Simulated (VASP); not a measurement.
## SnTeS: energy above the fitted minimum against volume, fitted and tested on a withheld row

System: SnTeS, 1 Te, 1 Sn and 1 S in the cell, space group P3m1. It takes the structure of a Materials Project entry for SnSeS (space group 156 there), with some of its atoms replaced by other elements, volume scaled by an estimate. From the study “A VASP study of SnTeS (optB86b-vdW): structure first, properties next”.

Method: Birch-Murnaghan fit, optB86b-vdW; plane waves and PAW; invented cell (VASP 6.6.1). The k-sampling is coarse for a metal, so the Fermi level, pressures and the shape of the cell carry errors. All values are for a static lattice at zero temperature.

The table, with one value held back:

| volume (Å³/atom) | energy above the fitted minimum (eV/atom) |
| --- | --- |
| 25.288 | 0.02097 |
| 25.826 | 0.00918 |
| 26.365 | ? |
| 26.903 | -0.00001 |
| 27.441 | 0.00169 |
| 27.979 | 0.00699 |
| 28.517 | 0.01549 |

**Question.** Choose a law, fit it, and give the withheld energy above the fitted minimum (volume = 26.365 Å³/atom).

**Law.** Energy against volume follows the Birch–Murnaghan form, which is a polynomial in the Eulerian strain: third order, a cubic in t = (V/26.903)^(−2/3) − 1. In symbols, E = c0 + c1 t + c2 t² + c3 t³, with energy above the fitted minimum in eV/atom.

**Fit.** Least squares on 6 rows gives c0 = 6.9080e-6, c1 = 0.0190236, c2 = 11.261 and c3 = 2.33197.

| volume (Å³/atom) | t | computed | fit | computed − fit |
| --- | --- | --- | --- | --- |
| 25.288 | 0.042135 | 0.02097 | 0.020976 | -0.000006 |
| 25.826 | 0.027612 | 0.00918 | 0.009167 | 0.000013 |
| 26.903 | 0 | -0.00001 | 0.000007 | -0.000017 |
| 27.441 | -0.013114 | 0.00169 | 0.001689 | 0.000001 |
| 27.979 | -0.025805 | 0.00699 | 0.006975 | 0.000015 |
| 28.517 | -0.038097 | 0.01549 | 0.015497 | -0.000007 |

The slope vanishes at t = -8.45e-4, so the minimum lies at V = 26.903 × (1 + t)^(−3/2) = 26.94 Å³/atom. There B = V d²E/dV² = (4/9)(1 + t)² (d²E/dt²) / V = 59.4 GPa.

**Prediction.** At volume = 26.365 Å³/atom, t = 0.013558, so the law predicts 0.002341 eV/atom. The computed value is 0.00234 eV/atom, within one unit of its last digit of the prediction. The row lies between fitted rows, so this is an interpolation. The miss is of the size of the rounding of the printed values.

Wall times in the study that this comes from, which may hold more runs than are used here (VASP, optB86b-vdW, SnTeS, 3 atoms, cutoff 400 eV), all on 1 MPI rank of Intel Xeon Platinum 8559C (Emerald Rapids), shared host:

| run | k-mesh | runs | wall time |
| --- | --- | --- | --- |
| cell relaxation | 5×5×3 | 1 | 3.7 min |
| cell relaxation | 6×6×3 | 2 | 50 s to 4.9 min each |
| SCF | 6×6×3 | 7 | 45 to 48 s each |
| SCF and bands | 6×6×3 | 1 | 1.7 min |
| SCF and DOS | 9×9×5 | 1 | 70 s |

[Hosts, paths, dates, database ids (printed as entryN), source tags and the programs' standing remarks are cut or masked in the printed files.]

[A measured line is paired with the nearest computed mode of its activity, which favours agreement.]

[In band tables of VASP the shares of atoms and orbitals are scaled to a sum of 1 inside the atoms' spheres.]
